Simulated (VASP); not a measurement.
# Al17N16 (a cell with a defect) in VASP: further runs

The runs below take Al17N16 (a cell with a defect) through single point, with PBE, LDA.

Program: VASP 6.6.1. These are calculated values, not measurements. Logs are shortened: lines on timing, memory, paths and dates and some standing lists are left out, and cuts for length are marked.

## Step 1: The cell of the first run

The cell holds a defect, 33 atoms: a = 6.260 Å, b = 6.260 Å, c = 10.035 Å, α = 90.00°, β = 90.00°, γ = 120.00°.

## Step 2: Single point, PBE

Contents of INCAR:

```
  PREC = Accurate
  ENCUT = 520
  EDIFF = 1E-6
  ISMEAR = -1
  SIGMA = 0.01
  LREAL = Auto
  LASPH = T
  NELM = 120
  ALGO = Normal
  ISIF = 2
  LWAVE = F
  LCHARG = T
  GGA = PE
  LELF = T
  LVHAR = T
  NELECT = 130.0
  NBANDS = 88
  GGA_COMPAT = F
```

Contents of KPOINTS:

```
Automatic mesh
0
Gamma
  1 1 1
  0.25 0.25 0.25
```

Contents of POSCAR:

```
Al17N16
1.0
    6.2595139100      0.0000000600      0.0000000000
   -3.1297570100      5.4208980300      0.0000000000
    0.0000000000      0.0000000000     10.0348065900
Al N
17 16
Direct
    0.3945353577      0.1982983208      0.1418768750
    0.1472541663      0.3335257334      0.5169498738
    0.3272002335      0.1622111273      0.7545230625
    0.1570614667      0.3337461765      0.9933138133
    0.3150904807      0.6578559422      0.2529709942
    0.1485346021      0.8101524815      0.5177773935
    0.3275909148      0.6615874271      0.7539746713
    0.1596465900      0.8215740207      0.9951238133
    0.8097669393      0.1359643637      0.2587596459
    0.6456575048      0.3221132277      0.5152003632
    0.8225953239      0.1547273064      0.7488938559
    0.7135485667      0.3579080341      0.9794955101
    0.8116508028      0.6756561240      0.2580194224
    0.6563323040      0.8262737900      0.5022476472
    0.8244887293      0.6671973777      0.7499958203
    0.6546564659      0.8282295546      1.0003515175
    0.1318884534      0.0661986243      0.3209053379
    0.3123287915      0.1549706297      0.4709362316
    0.1868389818      0.3277846178      0.1841172506
    0.3480978131      0.1755967321      0.9526181610
    0.1596971047      0.3271718045      0.7022094484
    0.3158625858      0.6573753945      0.4438839912
    0.1875392825      0.8580476820      0.1864168465
    0.3237918596      0.6612684763      0.9394602592
    0.1608437156      0.8261086937      0.7033646276
    0.8102705442      0.1659645591      0.4540916618
    0.7207549641      0.3611825838      0.1780860432
    0.8329276898      0.1556623912      0.9360685645
    0.6599480227      0.3283430071      0.7059848076
    0.8126875779      0.6449047615      0.4551059314
    0.6272933610      0.8143263234      0.1819304621
    0.8360855338      0.6830469655      0.9377918663
    0.6551573397      0.8243248510      0.6916249893
```

Potentials or basis: VASP PAW PBE potentials, release 64 (Al, N).

The run is started by

```sh
$ cat potpaw_PBE.64/Al/POTCAR potpaw_PBE.64/N/POTCAR > POTCAR
$ mpirun -np 1 vasp_std > vasp.out
```

OUTCAR:

```text
PREC = Accurate
   ENCUT = 520
   EDIFF = 1E-6
   ISMEAR = -1
   LREAL = Auto
   LASPH = T
   NELM = 120
   ISIF = 2
   GGA = PE
   NELECT = 130.0

 ion  position               nearest neighbor table
   1  0.395  0.198  0.142-  27 1.81  19 1.89  23 1.91  20 1.92  17 2.29  12 2.38   4 2.53   8 2.53
                             9 3.05  13 3.05   5 3.35   5 3.35
   2  0.147  0.334  0.517-  21 1.86  22 1.90  18 1.92  26 1.93  17 2.55  11 2.92   7 2.97   6 2.98
                             3 3.05  10 3.10  14 3.13  14 3.14  10 3.16   9 3.18   5 3.18   6 3.28
   3  0.327  0.162  0.755-  29 1.87  21 1.88  25 1.89  20 1.99  10 2.96   4 3.03   8 3.04   6 3.05
                             2 3.05  12 3.08  15 3.12   7 3.12  11 3.13   7 3.13  11 3.14  15 3.14
   4  0.157  0.334  0.993-  28 1.85  24 1.86  19 1.93  20 1.94   1 2.53  12 2.86   7 2.99   3 3.03
                             8 3.05  11 3.05  16 3.11   5 3.14  16 3.16   8 3.21   9 3.27
   5  0.315  0.658  0.253-  31 1.84  23 1.91  22 1.92  19 1.93   9 3.05  13 3.05  14 3.11   8 3.11
                            16 3.13   4 3.14   6 3.17   2 3.18  13 3.21   9 3.22   1 3.35  17 3.35
   6  0.149  0.810  0.518-  25 1.86  22 1.89  30 1.93  18 1.93  17 2.58  15 2.92   7 2.96   2 2.98
                             3 3.05  10 3.10  14 3.13  14 3.14  10 3.16   5 3.17  13 3.19   2 3.28
   7  0.328  0.662  0.754-  24 1.86  25 1.87  33 1.88  21 1.89   6 2.96   2 2.97   4 2.99   8 3.00
                            16 3.04  14 3.09  11 3.09  15 3.09   3 3.12   3 3.13  15 3.17  11 3.17
   8  0.160  0.822  0.995-  24 1.85  32 1.85  23 1.93  20 1.97   1 2.53  12 2.85   7 3.00   3 3.04
                             4 3.05  15 3.06  16 3.08   5 3.11  16 3.18   4 3.21  13 3.25
   9  0.810  0.136  0.259-  31 1.91  27 1.93  26 1.97  19 2.18  17 2.35  13 2.89  14 2.96   5 3.05
                             1 3.05  16 3.08   2 3.18  10 3.20   5 3.22   4 3.27  12 3.31
  10  0.646  0.322  0.515-  26 1.84  30 1.85  18 1.86  29 1.92   3 2.96  11 3.00  15 3.01   6 3.10
                             2 3.10  14 3.13  14 3.14   2 3.16   6 3.16   9 3.20  13 3.22
  11  0.823  0.155  0.749-  29 1.87  28 1.88  33 1.88  21 1.89  12 2.88   2 2.92  10 3.00  14 3.05
                             4 3.05  15 3.06  16 3.08   7 3.09   3 3.13   3 3.14   7 3.17  15 3.20
  12  0.714  0.358  0.979-  28 1.82  32 1.83  27 1.99  20 2.00   1 2.38   8 2.85   4 2.86  15 2.86
                            11 2.88   3 3.08  16 3.15  16 3.15  13 3.31   9 3.31
  13  0.812  0.676  0.258-  31 1.92  27 1.93  30 1.99  23 2.16  17 2.34   9 2.89  14 2.96   1 3.05
                             5 3.05  16 3.08   6 3.19   5 3.21  10 3.22   8 3.25  12 3.31
  14  0.656  0.826  0.502-  30 1.89  33 1.90  26 1.91  22 1.94  13 2.96   9 2.96  11 3.05  15 3.05
                             7 3.09   5 3.11  10 3.13   2 3.13   6 3.13   6 3.14   2 3.14  10 3.14
  15  0.824  0.667  0.750-  33 1.86  25 1.88  32 1.89  29 1.89  12 2.86   6 2.92  10 3.01  14 3.05
                            11 3.06   8 3.06  16 3.09   7 3.09   3 3.12   3 3.14   7 3.17  11 3.20
  16  0.655  0.828  0.000-  31 1.83  32 1.88  28 1.89  24 1.89   7 3.04   8 3.08  11 3.08  13 3.08
                             9 3.08  15 3.09   4 3.11   5 3.13  12 3.15  12 3.15   4 3.16   8 3.18
  17  0.132  0.066  0.321-  18 1.80  23 2.02  19 2.03   1 2.29  13 2.34   9 2.35   2 2.55   6 2.58
                            14 3.16   5 3.35   5 3.35
  18  0.312  0.155  0.471-  17 1.80  10 1.86   2 1.92   6 1.93
  19  0.187  0.328  0.184-   1 1.89   4 1.93   5 1.93  17 2.03   9 2.18
  20  0.348  0.176  0.953-   1 1.92   4 1.94   8 1.97   3 1.99  12 2.00
  21  0.160  0.327  0.702-   2 1.86   3 1.88   7 1.89  11 1.89
  22  0.316  0.657  0.444-   6 1.89   2 1.90   5 1.92  14 1.94
  23  0.188  0.858  0.186-   5 1.91   1 1.91   8 1.93  17 2.02  13 2.16
  24  0.324  0.661  0.939-   8 1.85   4 1.86   7 1.86  16 1.89
  25  0.161  0.826  0.703-   6 1.86   7 1.87  15 1.88   3 1.89
  26  0.810  0.166  0.454-  10 1.84  14 1.91   2 1.93   9 1.97
  27  0.721  0.361  0.178-   1 1.81  13 1.93   9 1.93  12 1.99
  28  0.833  0.156  0.936-  12 1.82   4 1.85  11 1.88  16 1.89
  29  0.660  0.328  0.706-   3 1.87  11 1.87  15 1.89  10 1.92
  30  0.813  0.645  0.455-  10 1.85  14 1.89   6 1.93  13 1.99
  31  0.627  0.814  0.182-  16 1.83   5 1.84   9 1.91  13 1.92
  32  0.836  0.683  0.938-  12 1.83   8 1.85  16 1.88  15 1.89
  33  0.655  0.824  0.692-  15 1.86  11 1.88   7 1.88  14 1.90

  LATTYP: Found a hexagonal cell.
 ALAT       =     6.2595139100
 C/A-ratio  =     1.6031287308

  Lattice vectors:

 A1 = (   6.2595139100,   0.0000000600,   0.0000000000)
 A2 = (  -3.1297570100,   5.4208980300,   0.0000000000)
 A3 = (   0.0000000000,   0.0000000000,  10.0348065900)

Analysis of symmetry for initial positions (statically):
=====================================================================
 Subroutine PRICEL returns:
 Original cell was already a primitive cell.

 Routine SETGRP: Setting up the symmetry group for a
 hexagonal supercell.

 Subroutine GETGRP returns: Found  1 space group operations
 (whereof  1 operations were pure point group operations)
 out of a pool of 24 trial point group operations.

The static configuration has the point symmetry C_1 .

[... 117 lines left out ...]

  Length of vectors
     0.184471279  0.184471279  0.099653141

  Shift w.r.t. Gamma in fractional coordinates (k-lattice)
     0.250000000  0.250000000  0.250000000

 Subroutine IBZKPT returns following result:
 ===========================================

 Found      6 irreducible k-points:

 Following reciprocal coordinates:
            Coordinates               Weight
  0.250000  0.250000  0.250000      2.000000
 -0.250000  0.500000  0.250000      2.000000
  0.500000  0.250000  0.250000      2.000000
 -0.250000 -0.250000  0.250000      2.000000
  0.250000  0.500000  0.250000      2.000000
  0.500000 -0.250000  0.250000      2.000000
   k-points           NKPTS =      6   k-points in BZ     NKDIM =      6   number of bands    NBANDS=     88
   number of dos      NEDOS =    301   number of ions     NIONS =     33
   total plane-waves  NPLWV = 184320
   dimension x,y,z NGX =    48 NGY =   48 NGZ =   80
   dimension x,y,z NGXF=    96 NGYF=   96 NGZF=  160
   ions per type =              17  16
   NGX,Y,Z   is equivalent  to a cutoff of  12.75, 12.75, 13.25 a.u.
   NGXF,Y,Z  is equivalent  to a cutoff of  25.50, 25.50, 26.51 a.u.
 SYSTEM =  unknown system
   PREC   = accura    normal or accurate (medium, high low for compatibility)
   ISTART =      0    job   : 0-new  1-cont  2-samecut
   ICHARG =      2    charge: 1-file 2-atom 10-const
   ISPIN  =      1    spin polarized calculation?
   LNONCOLLINEAR =      F non collinear calculations
   LSORBIT =      F    spin-orbit coupling
   LASPH  =      T    aspherical Exc in radial PAW
   ENCUT  =  520.0 eV  38.22 Ry    6.18 a.u.  11.64 11.64 18.66*2*pi/ulx,y,z
   NELM   =    120;   NELMIN=  2; NELMDL= -5     # of ELM steps
   EDIFF  = 0.1E-05   stopping-criterion for ELM
   LREAL  =      T    real-space projection
   EDIFFG = 0.1E-04   stopping-criterion for IOM
   NSW    =      0    number of steps for IOM
   IBRION =     -1    ionic relax: 0-MD 1-quasi-New 2-CG
   NFREE  =      0    steps in history (QN), initial steepest desc. (CG)
   ISIF   =      2    stress and relaxation
   ISYM   =      2    0-nonsym 1-usesym 2-fastsym
   POTIM  = 0.5000    time-step for ionic-motion
   TEBEG  =    0.0;   TEEND  =   0.0 temperature during run
   PSTRESS=    0.0 pullay stress
   NELECT =     130.0000    total number of electrons
   NUPDOWN=      -1.0000    fix difference up-down
   EMIN   =  10.00;   EMAX   =-10.00  energy-range for DOS
   EFERMI =   0.00;   METHOD = LEGACY
   ISMEAR =    -1;   SIGMA  =   0.01  broadening in eV -4-tet -1-fermi 0-gaus
   EFERMI_NEDOS =   21; number of points for ismear=-14 and -15
   IALGO  =     38    algorithm
   IMIX   =      4    mixing-type and parameters
     AMIX     =   0.40;   BMIX     =  1.00
     AMIX_MAG =   1.60;   BMIX_MAG =  1.00
  volume/ion in A,a.u.               =      10.32        69.63
  Fermi-wavevector in a.u.,A,eV,Ry     =   1.187633  2.244301 19.190645  1.410473
  Thomas-Fermi vector in A             =   2.323780
   LORBIT       =      0    0 simple, 1 ext, 2 COOP (PROOUT), +10 PAW based schemes
   GGA     = PE    functional components
   LHFCALC =     F    Hartree Fock is set to
   AEXX    =    0.0000 exact exchange contribution
   IVDW    =     0    specifies the selected vdW correction
   LEPSILON=     F    determine dielectric tensor
   LRPA    =     F    only Hartree local field effects (RPA)
 non-spin polarized calculation
  energy-cutoff  :      520.00
  volume of cell :      340.50
 maximum number of plane-waves:      9148
 NGX is ok and might be reduce to    48
   NGX = 23   NGY = 23   NGZ = 37

 number of electron     129.9999997 magnetization

 Free energy of the ion-electron system (eV)
  ---------------------------------------------------
  ext. energy  EPLUGINS =         0.00000000
  ---------------------------------------------------
  free energy    TOTEN  =      -244.92800525 eV

  energy without entropy =     -244.92800525  energy(sigma->0) =     -244.92800525

 E-fermi :  10.1971     XC(G=0): -10.9720

 val. band max:        9.9368551188   @ k =   0.5000   0.2500   0.2500
 cond. band min:      11.4120586613   @ k =   0.2500   0.5000   0.2500
 fundamental gap:      1.4752035425
 Fermi energy:        10.1970636803

 k-point     1 :       0.2500    0.2500    0.2500
  band No.  band energies     occupation
      1      -8.6497      2.00000
      2      -8.0107      2.00000
      3      -7.8788      2.00000
      4      -7.6623      2.00000
      5      -7.3397      2.00000
      6      -7.2809      2.00000
[... 469 lines left out ...]
     76      13.2331      0.00000
     77      13.3000      0.00000
 [bands above 77 left out]

------------------------ aborting loop because EDIFF is reached ----------------------------------------

  FORCE on cell =-STRESS in cart. coord.  units (eV):
  Direction    XX          YY          ZZ          XY          YZ          ZX
  --------------------------------------------------------------------------------------
  -------------------------------------------------------------------------------------
  Total        9.3522928      2.0532865     19.2961310      3.3702449     -3.6427649     -6.9187833
  in kB       44.0055872      9.6613825     90.7945885     15.8581012    -17.1403968    -32.5551315
  external PRESSURE =      48.1538528 kB  Pullay stress =       0.0000000 kB

 VOLUME and BASIS-vectors are now :
 -----------------------------------------------------------------------------
  energy-cutoff  :      520.00
  volume of cell :      340.50
      direct lattice vectors                 reciprocal lattice vectors
     6.259513910  0.000000060  0.000000000     0.159756813  0.092235641  0.000000000
    -3.129757010  5.420898030  0.000000000    -0.000000002  0.184471279  0.000000000
     0.000000000  0.000000000 10.034806590     0.000000000  0.000000000  0.099653141

 POSITION                                       TOTAL-FORCE (eV/Angst)
 -----------------------------------------------------------------------------------
      1.84897      1.07496      1.42371         0.101518     -0.016831      0.139595
     -0.12211      1.80801      5.18749        -0.071738      0.086875     -0.018425
      1.54043      0.87933      7.57149         0.129436     -0.080553      0.028466
     -0.06142      1.80920      9.96771        -0.075026      0.142829      0.049723
     -0.08662      3.56617      2.53851         0.117015     -0.117686     -0.033451
     -1.60583      4.39175      5.19580        -0.108406      0.083859     -0.047400
[... 25 lines left out ...]
      3.09572      3.70273      9.41056         0.141098     -0.087417     -0.115851
      1.52103      4.46858      6.94032        -0.175866      0.142300      0.026332
 -----------------------------------------------------------------------------------
    total drift:                               -0.006545     -0.006639      0.004234

  FREE ENERGIE OF THE ION-ELECTRON SYSTEM (eV)
  ---------------------------------------------------
  free  energy   TOTEN  =      -244.9280052495 eV

  energy  without entropy=     -244.9280052495  energy(sigma->0) =     -244.92800525
```

It took 3.6 min on 1 thread of Intel Xeon 6975P-C (Granite Rapids), shared host; peak memory 0.47 GiB.

What came out:

```
Free energy   : -244.9280 eV
Largest force : 0.288 eV/Å
```

Forces in eV/Å, atoms in the order of the input:
```
Al   0.102 -0.017  0.140
Al  -0.072  0.087 -0.018
Al   0.129 -0.081  0.028
Al  -0.075  0.143  0.050
Al   0.117 -0.118 -0.033
Al  -0.108  0.084 -0.047
Al   0.121 -0.075  0.008
Al  -0.100  0.101 -0.025
Al   0.062  0.069 -0.023
Al  -0.114  0.032  0.005
Al   0.135 -0.077  0.014
Al  -0.168  0.063  0.068
Al   0.015 -0.060  0.077
Al  -0.158  0.022  0.073
Al   0.105 -0.067  0.022
Al  -0.097 -0.022 -0.019
Al  -0.010 -0.050 -0.140
N    0.077  0.007 -0.110
N   -0.077  0.124  0.165
N    0.129 -0.192 -0.051
N   -0.202  0.134  0.063
N    0.137 -0.106  0.023
N   -0.055  0.123 -0.166
N    0.152 -0.002 -0.030
N   -0.184  0.112 -0.104
N    0.069 -0.068  0.148
N   -0.127 -0.128 -0.050
N    0.259 -0.115  0.051
N   -0.136  0.077 -0.065
N    0.019 -0.080 -0.073
N    0.089  0.025  0.110
N    0.141 -0.087 -0.116
N   -0.176  0.142  0.026
```

Caveat: the k points lie up to 0.58 Å⁻¹ apart; the cell carries a net charge on a neutralising background, which shifts energy and pressure; the cell is charged against a uniform background, so pressure and absolute levels hang on convention.

(Part 1 of 2 ends here.)
